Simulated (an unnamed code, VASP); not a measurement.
## MgTe: VASP beside the unnamed code

One calculation is typed for both programs; each brings its own data sets. How far apart do they land? The cell is taken from a series of runs on this material, whose earlier steps may have relaxed, scaled, displaced or heated it; both programs get it as it stands.

Program: the unnamed code. Level of theory: plane waves, with VASP 6.6.1 beside it; BLYP. Results are calculated unless marked as measured.

## 1. The structure

The structure is cubic, space group Fm-3m (No. 225). The conventional cell has a = 5.846 Å, b = 5.846 Å, c = 5.846 Å, α = 90.00°, β = 90.00°, γ = 90.00°. Nearest to Mg lie 6 Te at 2.92 Å. Te has 6 Mg at 2.92 Å nearest. Farther neighbours and most contacts between anions are not listed.

Structure file:

```cif
data_structure
_symmetry_space_group_name_H-M 'P 1'
_symmetry_Int_Tables_number 1
_cell_length_a 4.1336
_cell_length_b 4.1336
_cell_length_c 4.1336
_cell_angle_alpha 60.000
_cell_angle_beta 60.000
_cell_angle_gamma 60.000
_cell_volume 49.94
loop_
_atom_site_label
_atom_site_type_symbol
_atom_site_fract_x
_atom_site_fract_y
_atom_site_fract_z
_atom_site_occupancy
Mg1 Mg 0.00000 0.00000 0.00000 1
Te2 Te 0.50000 0.50000 0.50000 1
```

## 2. VASP: single point, BLYP

With cell and atoms fixed, the geometry can't cause a difference; cores, projectors, grids and the points listed under the comparison can.

Lines of VASP's logs that name or quote its potential files are left out.

Input file INCAR:

```
SYSTEM = MgTe
PREC = Accurate
ENCUT = 520
EDIFF = 1E-6
ISMEAR = 0
SIGMA = 0.01
LREAL = .False.
LASPH = .True.
NELM = 80
ALGO = Normal
ISIF = 2
LWAVE = .False.
LCHARG = .False.
GGA = B5
ALDAX = 1.0
AGGAX = 1.0
AGGAC = 1.0
ALDAC = 0.0
NBANDS = 11
```

Input file POSCAR:

```
MgTe
1.0
    0.0000000000      2.9229072283      2.9229072283
    2.9229072283      0.0000000000      2.9229072283
    2.9229072283      2.9229072283      0.0000000000
Mg Te
1 1
Direct
    0.0000000000      0.0000000000      0.0000000000
    0.5000000000      0.5000000000      0.5000000000
```

Input file KPOINTS:

```
Automatic mesh
0
Gamma
  10 10 10
  0 0 0
```

Potentials, in the order of the species: Mg and Te (PBE family, release 64).

Command:

```bash
mpirun -np 1 vasp_std > vasp.out
```

Numbers of over 12 decimals in the logs are rounded to 6 here.

Log:

```text
[banner, memory and clock lines left out]
POSCAR found type information on POSCAR MgTe
 POSCAR found :  2 types and       2 ions
|                                                                             |
|                                                                             |
|     You enforced a specific xc type in the INCAR file but a different       |
|     [... a line on the potential file left out ...]
|     I HOPE YOU KNOW WHAT YOU ARE DOING!                                     |
|                                                                             |

 LDA part: xc-table for (Slater(with rela. corr.)+VWN5), standard interpolation
 POSCAR, INCAR and KPOINTS ok, starting setup
 FFT: planning ... GRIDC
 FFT: planning ... GRID_SOFT
 FFT: planning ... GRID
 WAVECAR not read
 entering main loop
N       E                     dE             d eps       ncg     rms          rms(c)
DAV:   1     0.234614892396E+02    0.23461E+02   -0.32877E+03  1042   0.573E+02
DAV:   2    -0.384793962747E+01   -0.27309E+02   -0.26178E+02  1263   0.850E+01
DAV:   3    -0.519150880231E+01   -0.13436E+01   -0.13414E+01  1312   0.202E+01
DAV:   4    -0.520431866163E+01   -0.12810E-01   -0.12809E-01  1212   0.238E+00
DAV:   5    -0.520455786607E+01   -0.23920E-03   -0.23920E-03  1239   0.313E-01    0.345E+00
DAV:   6    -0.501056948530E+01    0.19399E+00   -0.32847E-01  1126   0.216E+00    0.231E+00
DAV:   7    -0.498198079575E+01    0.28589E-01   -0.22408E-01  1188   0.192E+00    0.106E+00
DAV:   8    -0.498426489052E+01   -0.22841E-02   -0.10307E-02  1124   0.571E-01    0.199E-01
DAV:   9    -0.498428019839E+01   -0.15308E-04   -0.29372E-04  1186   0.989E-02    0.119E-01
DAV:  10    -0.498432642727E+01   -0.46229E-04   -0.86516E-05  1144   0.659E-02    0.560E-02
DAV:  11    -0.498432533287E+01    0.10944E-05   -0.12474E-05  1268   0.144E-02    0.163E-02
DAV:  12    -0.498432506056E+01    0.27231E-06   -0.37180E-07   622   0.407E-03
   1 F= -.49843251E+01 E0= -.49843251E+01  d E =-.135758E-57
```

OUTCAR, selected parts (step 2):

```text
 ion  position               nearest neighbor table
   1  0.000  0.000  0.000-   2 2.92   2 2.92   2 2.92   2 2.92   2 2.92   2 2.92
   2  0.500  0.500  0.500-   1 2.92   1 2.92   1 2.92   1 2.92   1 2.92   1 2.92

----------------------------------------------------------------------------------------

  volume of cell :      49.9431

  direct lattice vectors                    reciprocal lattice vectors
     0.000000000  2.922907228  2.922907228    -0.171062562  0.171062562  0.171062562
     2.922907228  0.000000000  2.922907228     0.171062562 -0.171062562  0.171062562
     2.922907228  2.922907228  0.000000000     0.171062562  0.171062562 -0.171062562

 Following reciprocal coordinates:
            Coordinates               Weight
  0.000000  0.000000  0.000000      1.000000
  0.100000  0.000000  0.000000      8.000000
  0.200000  0.000000  0.000000      8.000000
  0.300000  0.000000  0.000000      8.000000
  0.400000  0.000000  0.000000      8.000000
  0.500000  0.000000  0.000000      4.000000
  0.100000  0.100000  0.000000      6.000000
  0.200000  0.100000  0.000000     24.000000
  0.300000  0.100000  0.000000     24.000000
  0.400000  0.100000  0.000000     24.000000
  0.500000  0.100000  0.000000     24.000000
 -0.400000  0.100000  0.000000     24.000000
 -0.300000  0.100000  0.000000     24.000000
 -0.200000  0.100000  0.000000     24.000000
 -0.100000  0.100000  0.000000     12.000000
  0.200000  0.200000  0.000000      6.000000
  0.300000  0.200000  0.000000     24.000000
  0.400000  0.200000  0.000000     24.000000
  0.500000  0.200000  0.000000     24.000000
 -0.400000  0.200000  0.000000     24.000000
 -0.300000  0.200000  0.000000     24.000000
 -0.200000  0.200000  0.000000     12.000000
  0.300000  0.300000  0.000000      6.000000
  0.400000  0.300000  0.000000     24.000000
 [... further k-points ...]
   k-points           NKPTS =     47   k-points in BZ     NKDIM =     47   number of bands    NBANDS=     11
   number of dos      NEDOS =    301   number of ions     NIONS =      2
[...]
k-point     8 :       0.2000    0.1000    0.0000
  band No.  band energies     occupation
      1      -5.8535      2.00000
      2       3.5847      2.00000
      3       4.9767      2.00000
      4       5.1132      2.00000
      5       9.6115      0.00000
      6      10.8726      0.00000
      7      10.9806      0.00000
      8      12.2947      0.00000
      9      12.8512      0.00000
     10      13.6607      0.00000
     11      14.2483      0.00000

 k-point     9 :       0.3000    0.1000    0.0000
  band No.  band energies     occupation
      1      -5.5240      2.00000
      2       2.2725      2.00000
      3       4.7889      2.00000
      4       4.9198      2.00000
      5       9.4607      0.00000
      6      10.3475      0.00000
      7      11.5919      0.00000
      8      11.7609      0.00000
      9      13.3688      0.00000
     10      14.4814      0.00000
     11      14.5833      0.00000

 k-point    10 :       0.4000    0.1000    0.0000
  band No.  band energies     occupation
      1      -5.1533      2.00000
      2       1.1960      2.00000
      3       4.6596      2.00000
      4       4.7095      2.00000
      5       9.2163      0.00000
      6      10.0309      0.00000
      7      10.9214      0.00000
      8      12.8654      0.00000
      9      13.2825      0.00000
     10      15.9157      0.00000
     11      16.0048      0.00000

 [... further k-points ...]

------------------------ aborting loop because EDIFF is reached ----------------------------------------

  FORCE on cell =-STRESS in cart. coord.  units (eV):
  Direction    XX          YY          ZZ          XY          YZ          ZX
  --------------------------------------------------------------------------------------
  augment   -26.38637   -26.38637   -26.38637    -0.00001    -0.00001    -0.00001
  -------------------------------------------------------------------------------------
  Total        1.9102165      1.9102165      1.9102165     -0.0000000      0.0000000     -0.0000000
  in kB       61.2799042     61.2799042     61.2799042     -0.0000000      0.0000000     -0.0000000
  external PRESSURE =      61.2799042 kB  Pullay stress =       0.0000000 kB

 VOLUME and BASIS-vectors are now :
 -----------------------------------------------------------------------------
  energy-cutoff  :      520.00
  volume of cell :       49.94
      direct lattice vectors                 reciprocal lattice vectors
     0.000000000  2.922907228  2.922907228    -0.171062562  0.171062562  0.171062562
     2.922907228  0.000000000  2.922907228     0.171062562 -0.171062562  0.171062562
     2.922907228  2.922907228  0.000000000     0.171062562  0.171062562 -0.171062562

 POSITION                                       TOTAL-FORCE (eV/Angst)
 -----------------------------------------------------------------------------------
      0.00000      0.00000      0.00000         0.000000     -0.000000     -0.000000
      2.92291      2.92291      2.92291        -0.000000      0.000000      0.000000
 -----------------------------------------------------------------------------------
    total drift:                               -0.000000     -0.000000      0.000000

  FREE ENERGIE OF THE ION-ELECTRON SYSTEM (eV)
  ---------------------------------------------------
  free  energy   TOTEN  =        -4.9843250606 eV

  energy  without entropy=       -4.9843250606  energy(sigma->0) =       -4.98432506

[... 14 further parts left out ...]
```

The run ends at a pressure of 6.13 GPa.

## 3. The unnamed code: single point, BLYP

The unnamed code runs on its default PAW (the set named soft_2) files.

The same cell, functional (in two slightly different forms), mesh and smearing now go to the unnamed code, which takes its cutoff from its data sets.

Input file input.yaml:

```yaml
crystal:
  lattice:
    - [0.0, 2.9229072283, 2.9229072283]
    - [2.9229072283, 0.0, 2.9229072283]
    - [2.9229072283, 2.9229072283, 0.0]
  atoms:
    - { symbol: Mg, position: [0.0, 0.0, 0.0] }
    - { symbol: Te, position: [0.5, 0.5, 0.5] }
kpoints:
  mp_grid: { grid: [10, 10, 10] }
  band_path:
    path:
      - [[0.0, 0.0, 0.0], [0.5, 0.0, 0.5], [0.625, 0.25, 0.625]]
      - [[0.375, 0.375, 0.75], [0.0, 0.0, 0.0], [0.5, 0.5, 0.5], [0.5, 0.25, 0.75], [0.5, 0.0, 0.5]]
    npoints: 8
hamiltonian:
  xc: blyp
scf:
  occupations: { method: gaussian, width: 0.01 }
  n_extra_bands: 8
output:
  eigenvalues: true
  boltztrap: { nscf_kmesh: [20, 20, 20] }
checkpoint:
  read: start.run
  write: ck
  compress: false
  write_wavefunctions: false
  write_every: 100000
```

Command:

```bash
dft run input.yaml --threads 2 --pin off --max-ram 5120MiB --backend cpu --events-out ev --progress --plain --runs-dir out
```

Log:

```text
scf.n_extra_bands = 8 over 13 filled bands (N_el = 26.0): the run solves 21 bands
Engine: dft, x86_64-unknown-linux-gnu
Pseudopotentials: kind: paw
Pseudopotential: Mg, paw, valence charge 10, recommended cutoff 420 eV (normal), Mg.paw
Pseudopotential: Te, paw, valence charge 16, recommended cutoff 420 eV (normal), Te.paw
Functional definition: BLYP
  parameter beta = 0.0042
  parameter a = 0.04918
  parameter b = 0.132
  parameter c = 0.2533
  parameter d = 0.349
  exchange = b88_x(beta = beta)
  correlation = lyp_c(a = a, b = b, c = c, d = d)
Crystal: 2 atoms, lattice volume = 49.943 Å³
Basis set: ecut = 420 eV, 941 PW (Γ), exchange–correlation on 60×60×60 points (8 copies of the dense FFT grid, shifted against one another)
Bands: 21, of which v1, the nominal top of the filled ones, is band 13 counted from 1 (12 counted from 0)
Symmetry: 48 space group operations
Space group: Fm-3m (ITA 225), of the structure as read, at distance tolerance 3.7e-5 Å
k-points: 47 of 1000
Non-local potential: Mg, projectors of the file, l = 0: 3, l = 1: 2, l = 2: 1
Non-local potential: Te, projectors of the file, l = 0: 2, l = 1: 2, l = 2: 2, l = 3: 2
PAW form: soft (Blöchl's): semilocal exchange-correlation on the pseudo side does not see the compensation charge
PAW frozen core: Mg, regenerated for the run's functional, and the local potential with it (the file was generated under x = pbe(κ = 0.804, μ = 0.219515), c = pbe(β = 0.066725))
PAW frozen core: Te, regenerated for the run's functional, and the local potential with it (the file was generated under x = pbe(κ = 0.804, μ = 0.219515), c = pbe(β = 0.066725))
PAW one-centre angular grid: Mg, 110 points (default); XC on 64 Gauss nodes
PAW one-centre angular grid: Te, 590 points (default); XC on 64 Gauss nodes
Initial density: read from a saved state, or passed on in memory by an earlier SCF of this step, an earlier step, the calling program or the single point that the run made first
Stability of the state it starts from, as read at its close in the unpolarized treatment: not read negative (Ritz values of 1 − χ₀K, real part plus size of imaginary part, from 1.1 to 1.8, by its mixing steps under the symmetry group of the SCF that read it)
Initial wavefunctions: pseudopotential atomic-orbital guess
Functional: x = b88, c = lyp
iter 1 solved again at ethr=7.05e-7 eV; its pass at ethr=3.10e-3 eV (dr2=1.83e-4 eV) is discarded
SCF iter   1: F=—  HF=-8925.639648 eV  |F-HF|=—  |Δ(HF+E_count)|=         —  Δρ=4.93e-6  dr2=7.40e-9  ethr=7.05e-7  ⟨swp⟩=3.0  Hψ=7749  notcnv=0
eigensolver tolerance schedule: the retry pair's looser diagonalisation over-reported the residual by 24741.75 of it (diagonalisation noise at an unbounded share of the residual, at the tolerance the schedule requests for it); recorded, not acted on — ethr = c·dr2/N_el stays at c = 1.0e-1
preconditioner: auto → none  [insulator: Δε(μ)=0.557 eV  Ē_g=12.592 eV  σ=0.010 eV  W_gap=1.00  n_scr=14 (ndim 8)  ℏωp=14.9 eV  f_vac=0.000  D(μ)=0.00/eV (n_scr^D=0)  ε∞_Penn≈2.4]
SCF iter   2: F=—  HF=-8925.639648 eV  |F-HF|=—  |Δ(HF+E_count)|=   3.42e-7  Δρ=2.65e-6  dr2=2.35e-9  ethr=2.85e-11  ⟨swp⟩=5.9  Hψ=3897  notcnv=0
SCF iter   3: F=-8925.639648 eV  HF=-8925.639648 eV  |F-HF|=1.90e-9  |Δ(HF+E_count)|=   6.34e-9  Δρ=1.21e-6  dr2=4.86e-10  ethr=9.05e-12  ⟨swp⟩=1.0  Hψ=2581  notcnv=0
SCF 1 converged in 3 iterations: F = -8925.639648 eV  dr2 = 4.86e-10
  greatest PAW one-centre occupation: 1.000 electrons in one spin orbital (limit 2), on the Mg atom at site 0 (counted from 0), in its partial waves of l = 0
NSCF: frozen V_eff on 50 k-points
NSCF: frozen V_eff on 256 k-points
SCF converged after 3 iterations
Free energy (F): -8925.639648 eV
Harris-Foulkes:  -8925.639648 eV  (|F-HF|=1.90e-9)
Internal energy: -8925.639648 eV  (E = F + TS)
E sigma→0 (E₀):  -8925.639648 eV
Fermi energy:    9.013241 eV
--- Per-component energies (eV) ---
  E_band       = -575.796534
  E_kinetic    = 260.112197
  E_local      = -2722.190277  (includes V_loc(G=0)·N_el)
  E_nonlocal   = -219.831707
  E_hartree    = 1327.185039
  E_xc         = -152.224749
  E_vxc        = -140.010514  (∫ρ·V_xc dr)
  E_paw        = -4978.916975  (= ΣΔE_a)
  E_vpaw       = -408.245866  (= ΣTr[D̂ρ^β])
  E_aug_tail   = -0.000202  (compensation charges beyond the density's cutoff)
  E_ewald      = -2439.747618
  E_core_change = -0.025356  (= ΣΔE_core)
  E_smearing   = -0.000000  (= −TS)
  E_closure    = 0.000000  (closes the sum)
  Σ components = -8925.639648   (vs F -8925.639648, Δ=0.00e0)
--- Band table (eV; the first three rows and the last of 47) ---
  k-point 0: bands = [... 9 lower, -2.9456, 8.7348, 8.7348, 8.7348, 11.3825, 14.9814, 14.9814, 14.9814, ... 4 higher]
  k-point 1: bands = [... 9 lower, -2.8573, 7.8837, 8.6716, 8.6716, 12.0267, 14.8593, 15.1377, 15.1377, ... 4 higher]
  k-point 2: bands = [... 9 lower, -2.6063, 6.4382, 8.5198, 8.5198, 12.5567, 14.7073, 14.7073, 15.2609, ... 4 higher]
  k-point 46: bands = [... 9 lower, -1.3297, 5.1171, 5.7724, 5.9797, 11.7073, 14.4295, 14.8169, 16.6458, ... 4 higher]
```

Wall time 3.9 s (2 threads of Intel Xeon Platinum 8375C at 2.90GHz (Ice Lake), shared host); peak memory 0.44 GiB.

In the SCF lines HF is the Harris–Foulkes energy and dr2 the Hartree energy of the density residual, in eV; the loop may stop once dr2 is under the threshold and the program's other checks hold. Hψ counts applications of the Hamiltonian.

## 4. Side by side

Known differences besides the potentials themselves: the data sets hold 26 valence electrons in the unnamed code (on its default PAW (the set named soft_2) files) and 8 in VASP; the cutoff is 420 eV in the unnamed code and 520 eV in VASP; the unnamed code makes its cores anew for this functional, VASP keeps those of its PBE data sets; VASP's log shows a relativistic correction to its local exchange, the unnamed code's none. Total energies have different zeros and are not compared.

The two programs side by side:

```
              quantity  unnamed  VASP  difference
gap on the k mesh (eV)   0.557  0.531      +0.026
```

A gap on the mesh is an upper bound, since the band edges may lie between its points.

## 5. What came out

```yaml
difference_in_gap_on_the_k_mesh_single_point_blyp: 0.026 eV
```

**Reading.** The difference in gap on the k mesh is 0.026 eV (single point, BLYP), within the 0.08 eV picked in this series as the mark of a large difference. The data sets hold unlike numbers of valence electrons (26 in the unnamed code and 8 in VASP), so part of the differences may come from the potentials. Such differences can come from data sets, numerical settings and the points named under the comparisons, not from the functional's error against experiment.

[Lines on the potential files, build, host, timing and source positions are cut from VASP's logs without a mark.]

[Logs are printed without paths, hosts, clocks, repeated set-up lines and the standing remarks that a program may print on its own settings, such as how far it seeks lower states.]

[Hosts, paths, dates, database ids (printed as entryN), source tags and the programs' standing remarks are cut or masked in the printed files.]

[VASP runs that did not converge can be left out without a line of their own.]
